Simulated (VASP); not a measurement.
# Na2WO4 (Fd-3m) in VASP: notebook

Na2WO4 is run at these levels: PBEsol; tasks: single point, relaxation of cell and atoms.

Program: VASP 6.6.1. These are calculated values, not measurements. Logs are shortened: lines on timing, memory, paths and dates and some standing lists are left out, and cuts for length are marked.

### 1 The cell of the first run

The structure is cubic, space group Fd-3m (No. 227). Conventional cell: a = 9.110 Å, b = 9.110 Å, c = 9.110 Å, α = 90.00°, β = 90.00°, γ = 90.00°. Na (site symmetry -3m) has 6 O at 2.39 Å and 6 Na at 3.22 Å within 3.3 Å. W (site symmetry -43m) has 4 O at 1.79 Å within 2.4 Å. O (site symmetry 3m) has 1 W at 1.79 Å and 3 Na at 2.39 Å within 2.4 Å.

### 2 Single point, PBEsol

File INCAR:

```
  PREC = Accurate
  ENCUT = 600
  EDIFF = 1E-6
  ISMEAR = 0
  SIGMA = 0.02
  LREAL = False
  LASPH = True
  NELM = 120
  ALGO = Normal
  ISIF = 2
  LWAVE = False
  LCHARG = False
  GGA = PS
  NBANDS = 65
  GGA_COMPAT = False
```

File KPOINTS:

```
regular mesh
0
Gamma
  4 4 4
```

File POSCAR:

```
Na2WO4
1.0
    0.0000000000      4.5551071939      4.5551071939
    4.5551071939      0.0000000000      4.5551071939
    4.5551071939      4.5551071939      0.0000000000
Na W O
4 2 8
Direct
    0.6250000000      0.6250000000      0.6250000000
    0.1250000000      0.6250000000      0.6250000000
    0.6250000000      0.6250000000      0.1250000000
    0.6250000000      0.1250000000      0.6250000000
    0.0000000000      0.0000000000      0.0000000000
    0.2500000000      0.2500000000      0.2500000000
    0.8867238677      0.8867238677      0.8867238677
    0.9101716031      0.3632761323      0.3632761323
    0.8867238677      0.8867238677      0.3398283969
    0.3632761323      0.9101716031      0.3632761323
    0.3398283969      0.8867238677      0.8867238677
    0.3632761323      0.3632761323      0.3632761323
    0.8867238677      0.3398283969      0.8867238677
    0.3632761323      0.3632761323      0.9101716031
```

Potentials or basis: VASP PAW PBE potentials, release 64 (Na_pv, W_sv, O).

Command:

```bash
$ cat potpaw_PBE.64/Na_pv/POTCAR potpaw_PBE.64/W_sv/POTCAR potpaw_PBE.64/O/POTCAR > POTCAR
$ mpirun -np 1 vasp_std > vasp.out
```

OUTCAR:

```text
PREC = Accurate
   ENCUT = 600
   EDIFF = 1E-6
   ISMEAR = 0
   LREAL = False
   LASPH = True
   NELM = 120
   ISIF = 2
   GGA = PS

 ion  position               nearest neighbor table
   1  0.625  0.625  0.625-
   2  0.125  0.625  0.625-
   3  0.625  0.625  0.125-
   4  0.625  0.125  0.625-
   5  0.000  0.000  0.000-   9 1.79  11 1.79  13 1.79   7 1.79
   6  0.250  0.250  0.250-   8 1.79  10 1.79  14 1.79  12 1.79
   7  0.887  0.887  0.887-   5 1.79
   8  0.910  0.363  0.363-   6 1.79
   9  0.887  0.887  0.340-   5 1.79
  10  0.363  0.910  0.363-   6 1.79
  11  0.340  0.887  0.887-   5 1.79
  12  0.363  0.363  0.363-   6 1.79
  13  0.887  0.340  0.887-   5 1.79
  14  0.363  0.363  0.910-   6 1.79

  LATTYP: Found a face centered cubic cell.
 ALAT       =     9.1102143878

  Lattice vectors:

 A1 = (   0.0000000000,   4.5551071939,   4.5551071939)
 A2 = (   4.5551071939,   0.0000000000,   4.5551071939)
 A3 = (   4.5551071939,   4.5551071939,   0.0000000000)

Analysis of symmetry for initial positions (statically):
=====================================================================
 Subroutine PRICEL returns:
 Original cell was already a primitive cell.

 Routine SETGRP: Setting up the symmetry group for a
 face centered cubic supercell.

 Subroutine GETGRP returns: Found 48 space group operations
 (whereof 24 operations were pure point group operations)
 out of a pool of 48 trial point group operations.

The static configuration has the point symmetry T_d .
 The point group associated with its full space group is O_h .

Analysis of symmetry for dynamics (positions and initial velocities):
=====================================================================
 Subroutine PRICEL returns:
 Original cell was already a primitive cell.

 Routine SETGRP: Setting up the symmetry group for a
 face centered cubic supercell.

 Subroutine GETGRP returns: Found 48 space group operations
 (whereof 24 operations were pure point group operations)
 out of a pool of 48 trial point group operations.

The dynamic configuration has the point symmetry T_d .
 The point group associated with its full space group is O_h .

 Subroutine INISYM returns: Found 48 space group operations
 (whereof 24 operations are pure point group operations),
 and found     1 'primitive' translations

----------------------------------------------------------------------------------------

                                     Primitive cell

  volume of cell :     189.0279

  direct lattice vectors                    reciprocal lattice vectors
     0.000000000  4.555107194  4.555107194    -0.109766901  0.109766901  0.109766901
     4.555107194  0.000000000  4.555107194     0.109766901 -0.109766901  0.109766901
     4.555107194  4.555107194  0.000000000     0.109766901  0.109766901 -0.109766901

  length of vectors
     6.441894372  6.441894372  6.441894372     0.190121849  0.190121849  0.190121849

  position of ions in fractional coordinates (direct lattice)
     0.625000000  0.625000000  0.625000000
     0.125000000  0.625000000  0.625000000
     0.625000000  0.625000000  0.125000000
     0.625000000  0.125000000  0.625000000
     0.000000000  0.000000000  0.000000000
     0.250000000  0.250000000  0.250000000
     0.886723868  0.886723868  0.886723868
     0.910171603  0.363276132  0.363276132
     0.886723868  0.886723868  0.339828397
     0.363276132  0.910171603  0.363276132
     0.339828397  0.886723868  0.886723868
     0.363276132  0.363276132  0.363276132
     0.886723868  0.339828397  0.886723868
     0.363276132  0.363276132  0.910171603

  ion indices of the primitive-cell ions
   primitive index   ion index
                 1           1
                 2           2
                 3           3
                 4           4
                 5           5
                 6           6
                 7           7
                 8           8
                 9           9
                10          10
                11          11
                12          12
                13          13
                14          14

----------------------------------------------------------------------------------------

 KPOINTS: regular mesh

Automatic generation of k-mesh.
 Grid dimensions read from file:
 generate k-points for:    4    4    4

 Generating k-lattice:

  Cartesian coordinates                     Fractional coordinates (reciprocal lattice)
    -0.027441725  0.027441725  0.027441725     0.250000000  0.000000000  0.000000000
     0.027441725 -0.027441725  0.027441725     0.000000000  0.250000000  0.000000000
     0.027441725  0.027441725 -0.027441725     0.000000000  0.000000000  0.250000000

  Length of vectors
     0.047530462  0.047530462  0.047530462

  Shift w.r.t. Gamma in fractional coordinates (k-lattice)
     0.000000000  0.000000000  0.000000000

 Subroutine IBZKPT returns following result:
 ===========================================

 Found      8 irreducible k-points:

 Following reciprocal coordinates:
            Coordinates               Weight
  0.000000  0.000000  0.000000      1.000000
  0.250000  0.000000  0.000000      8.000000
  0.500000  0.000000  0.000000      4.000000
  0.250000  0.250000  0.000000      6.000000
  0.500000  0.250000  0.000000     24.000000
 -0.250000  0.250000  0.000000     12.000000
  0.500000  0.500000  0.000000      3.000000
 -0.250000  0.500000  0.250000      6.000000
   k-points           NKPTS =      8   k-points in BZ     NKDIM =      8   number of bands    NBANDS=     65
   number of dos      NEDOS =    301   number of ions     NIONS =     14
   total plane-waves  NPLWV = 157464
   dimension x,y,z NGX =    54 NGY =   54 NGZ =   54
   dimension x,y,z NGXF=   108 NGYF=  108 NGZF=  108
   ions per type =               4   2   8
   NGX,Y,Z   is equivalent  to a cutoff of  13.94, 13.94, 13.94 a.u.
   NGXF,Y,Z  is equivalent  to a cutoff of  27.87, 27.87, 27.87 a.u.
 SYSTEM =  unknown system
   PREC   = accura    normal or accurate (medium, high low for compatibility)
   ISTART =      0    job   : 0-new  1-cont  2-samecut
   ICHARG =      2    charge: 1-file 2-atom 10-const
   ISPIN  =      1    spin polarized calculation?
   LNONCOLLINEAR =      F non collinear calculations
   LSORBIT =      F    spin-orbit coupling
   LASPH  =      T    aspherical Exc in radial PAW
   ENCUT  =  600.0 eV  44.10 Ry    6.64 a.u.  12.87 12.87 12.87*2*pi/ulx,y,z
   NELM   =    120;   NELMIN=  2; NELMDL= -5     # of ELM steps
   EDIFF  = 0.1E-05   stopping-criterion for ELM
   LREAL  =      F    real-space projection
   EDIFFG = 0.1E-04   stopping-criterion for IOM
   NSW    =      0    number of steps for IOM
   IBRION =     -1    ionic relax: 0-MD 1-quasi-New 2-CG
   NFREE  =      0    steps in history (QN), initial steepest desc. (CG)
   ISIF   =      2    stress and relaxation
   ISYM   =      2    0-nonsym 1-usesym 2-fastsym
   POTIM  = 0.5000    time-step for ionic-motion
   TEBEG  =    0.0;   TEEND  =   0.0 temperature during run
   PSTRESS=    0.0 pullay stress
   NELECT =     104.0000    total number of electrons
   NUPDOWN=      -1.0000    fix difference up-down
   EMIN   =  10.00;   EMAX   =-10.00  energy-range for DOS
   EFERMI =   0.00;   METHOD = LEGACY
   ISMEAR =     0;   SIGMA  =   0.02  broadening in eV -4-tet -1-fermi 0-gaus
   EFERMI_NEDOS =   21; number of points for ismear=-14 and -15
   IALGO  =     38    algorithm
   IMIX   =      4    mixing-type and parameters
     AMIX     =   0.40;   BMIX     =  1.00
     AMIX_MAG =   1.60;   BMIX_MAG =  1.00
  volume/ion in A,a.u.               =      13.50        91.12
  Fermi-wavevector in a.u.,A,eV,Ry     =   1.341459  2.534990 24.483844  1.799512
  Thomas-Fermi vector in A             =   2.469691
   LORBIT       =      0    0 simple, 1 ext, 2 COOP (PROOUT), +10 PAW based schemes
   GGA     = PS    functional components
   LHFCALC =     F    Hartree Fock is set to
   AEXX    =    0.0000 exact exchange contribution
   IVDW    =     0    specifies the selected vdW correction
   LEPSILON=     F    determine dielectric tensor
   LRPA    =     F    only Hartree local field effects (RPA)
 non-spin polarized calculation
 Gauss-broadening in eV      SIGMA  =   0.02
  energy-cutoff  :      600.00
  volume of cell :      189.03
 maximum number of plane-waves:      6346
 NGX is ok and might be reduce to    54
   NGX = 25   NGY = 25   NGZ = 25

 number of electron     103.9999998 magnetization

 Free energy of the ion-electron system (eV)
  ---------------------------------------------------
  ext. energy  EPLUGINS =         0.00000000
  ---------------------------------------------------
  free energy    TOTEN  =      -104.74996740 eV

  energy without entropy =     -104.74996740  energy(sigma->0) =     -104.74996740

 E-fermi :   0.5364     XC(G=0):  -9.8728

 val. band max:        0.4005879808   @ k =   0.0000   0.0000   0.0000
 cond. band min:       5.3701938228   @ k =   0.0000   0.0000   0.0000
 fundamental gap:      4.9696058420
 Fermi energy:         0.5363935711

 k-point     1 :       0.0000    0.0000    0.0000
  band No.  band energies     occupation
      1     -72.5240      2.00000
      2     -72.5236      2.00000
      3     -36.9818      2.00000
      4     -36.9818      2.00000
      5     -36.9818      2.00000
      6     -36.9751      2.00000
[... 56 lines left out ...]
     63       8.3581      0.00000
     64      10.1369      0.00000

 k-point     2 :       0.2500    0.0000    0.0000
  band No.  band energies     occupation
      1     -72.5239      2.00000
      2     -72.5236      2.00000
      3     -36.9823      2.00000
      4     -36.9823      2.00000
      5     -36.9819      2.00000
      6     -36.9751      2.00000
[... 458 lines left out ...]
     63       8.8698      0.00000
     64       8.8698      0.00000
 [bands above 64 left out]

------------------------ aborting loop because EDIFF is reached ----------------------------------------

  FORCE on cell =-STRESS in cart. coord.  units (eV):
  Direction    XX          YY          ZZ          XY          YZ          ZX
  --------------------------------------------------------------------------------------
  -------------------------------------------------------------------------------------
  Total        1.7906759      1.7906759      1.7906759      0.0000000      0.0000000      0.0000000
  in kB       15.1775533     15.1775533     15.1775533      0.0000000      0.0000000      0.0000000
  external PRESSURE =      15.1775533 kB  Pullay stress =       0.0000000 kB

 VOLUME and BASIS-vectors are now :
 -----------------------------------------------------------------------------
  energy-cutoff  :      600.00
  volume of cell :      189.03
      direct lattice vectors                 reciprocal lattice vectors
     0.000000000  4.555107194  4.555107194    -0.109766901  0.109766901  0.109766901
     4.555107194  0.000000000  4.555107194     0.109766901 -0.109766901  0.109766901
     4.555107194  4.555107194  0.000000000     0.109766901  0.109766901 -0.109766901

 POSITION                                       TOTAL-FORCE (eV/Angst)
 -----------------------------------------------------------------------------------
      5.69388      5.69388      5.69388         0.000000      0.000000      0.000000
      5.69388      3.41633      3.41633         0.000000      0.000000      0.000000
      3.41633      3.41633      5.69388         0.000000      0.000000      0.000000
      3.41633      5.69388      3.41633         0.000000      0.000000      0.000000
      0.00000      0.00000      0.00000         0.000000      0.000000      0.000000
      2.27755      2.27755      2.27755         0.000000      0.000000      0.000000
      8.07824      8.07824      8.07824        -0.236085     -0.236085     -0.236085
      3.30952      5.80069      5.80069         0.236085     -0.236085     -0.236085
      5.58708      5.58708      8.07824         0.236085      0.236085     -0.236085
      5.80069      3.30952      5.80069        -0.236085      0.236085     -0.236085
      8.07824      5.58708      5.58708        -0.236085      0.236085      0.236085
      3.30952      3.30952      3.30952         0.236085      0.236085      0.236085
      5.58708      8.07824      5.58708         0.236085     -0.236085      0.236085
      5.80069      5.80069      3.30952        -0.236085     -0.236085      0.236085
 -----------------------------------------------------------------------------------
    total drift:                                0.000000      0.000000      0.000000

  FREE ENERGIE OF THE ION-ELECTRON SYSTEM (eV)
  ---------------------------------------------------
  free  energy   TOTEN  =      -104.7499673971 eV

  energy  without entropy=     -104.7499673971  energy(sigma->0) =     -104.74996740
```

It took 5.8 min on 1 thread of Intel Xeon 8259CL, shared host; peak memory 0.45 GiB.

What came out:

```yaml
Free_energy: -104.7500 eV
Pressure: 1.5 GPa
Largest_force: 0.409 eV/Å
Band_gap_on_the_k_mesh: 4.97 eV
```

Forces on the atoms (eV/Å):
```
Na   0.000  0.000  0.000
Na   0.000  0.000  0.000
Na   0.000  0.000  0.000
Na   0.000  0.000  0.000
W    0.000  0.000  0.000
W    0.000  0.000  0.000
O   -0.236 -0.236 -0.236
O    0.236 -0.236 -0.236
O    0.236  0.236 -0.236
O   -0.236  0.236 -0.236
O   -0.236  0.236  0.236
O    0.236  0.236  0.236
O    0.236 -0.236  0.236
O   -0.236 -0.236  0.236
```

Caveat: the PAW data sets were made with another functional, which shifts forces and pressure a little; spin-orbit coupling is left out, which moves the levels of the heavy elements. A k mesh can miss the band edges.

(Continued in part 2 of 2.)
